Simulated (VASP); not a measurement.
BaTaCuO5: equation of state with PBE

BaTaCuO5:

```xyz
8
Lattice="3.8053 0.0000 0.0000 0.0000 3.8053 0.0000 0.0000 0.0000 9.1729" Properties=species:S:1:pos:R:3 pbc="T T T"
Ta    0.0000    0.0000    6.4980
Ba    1.9027    1.9027    0.2688
Cu    0.0000    0.0000    2.5253
O     0.0000    0.0000    8.3684
O     0.0000    1.9027    2.1618
O     1.9027    0.0000    2.1618
O     0.0000    1.9027    6.0872
O     1.9027    0.0000    6.0872
```

The cell comes from a database or a generator and needn't be the stable form of this composition.

```json
{"Program": "VASP 6.6.1", "Task": "equation of state", "Functional": "PBE", "Potentials or basis": "VASP PAW PBE potentials, release 64 (Ta_pv, Ba_sv, Cu, O)", "Cutoff": "520 eV", "k mesh": "7 × 7 × 3", "Occupations": "fermi-dirac, width 0.05 eV", "Spin": "no spin polarisation", "Further INCAR settings": "ALGO = Normal; EDIFF = 1e-07; NBANDS = 41"}
```

```json
{"Equilibrium volume": "16.59 Å³/atom", "Bulk modulus at fixed shape and positions": "127 GPa", "Pressure derivative of the bulk modulus": "4.4"}
```

Energy against volume, from the lowest point:
```csv
volume (Å³/atom),energy (meV/atom)
15.607,25.72
15.939,10.87
16.271,2.51
16.604,0.00
16.936,2.73
17.268,10.16
17.600,21.80
```

All runs of the series together: 18 min on 1 thread of Intel(R) Xeon(R) Platinum 8488C (Sapphire Rapids) (shared host).

Caveat: the cell was scaled at fixed shape and fractional positions, which overstates the stiffness of a crystal with free parameters, most of all of layers and chains; the run has no spin polarisation. The run has no spin-orbit coupling, so splittings on Ba, Ta are missing.
